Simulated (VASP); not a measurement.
FeB2: equation of state with PBEsol

The system is FeB2.

```
Fe B
1.0
     3.03272    0.00000    0.00000
    -1.51636    2.62641    0.00000
     0.00000    0.00000    2.65412
Fe B
1 2
Direct
  0.00000 0.00000 0.00000
  0.66667 0.33333 0.50000
  0.33333 0.66667 0.50000
```

```yaml
Program: VASP 6.6.1
Task: equation of state
Functional: PBEsol
Potentials_or_basis: VASP PAW PBE potentials, release 64 (Fe, B)
Cutoff: 520 eV
k_mesh: 8 × 8 × 8
Occupations: fermi-dirac, width 0.05 eV
Spin: collinear spin, ferromagnetic start
Starting_moments: "[3.0, 0.0, 0.0] μB"
```

The equilibrium volume is 7.06 Å³/atom, the bulk modulus at fixed shape and positions is 321 GPa and the pressure derivative of the bulk modulus is 4.0 (rough: it moves with the points fitted).

Energy against volume, from the lowest point:
| volume (Å³/atom) | energy (meV/atom) |
| --- | --- |
| 6.765 | 12.92 |
| 6.906 | 3.31 |
| 7.047 | 0.00 |
| 7.188 | 2.37 |
| 7.329 | 9.88 |

All runs of the series together: 89 s on 1 thread of Intel(R) Xeon(R) Platinum 8488C (Sapphire Rapids), with other jobs on the host.

Caveat: the cell was scaled at fixed shape and fractional positions, which overstates the stiffness of a crystal with free parameters, most of all of layers and chains; the PAW data sets were made with another functional, which shifts forces and pressure a little.
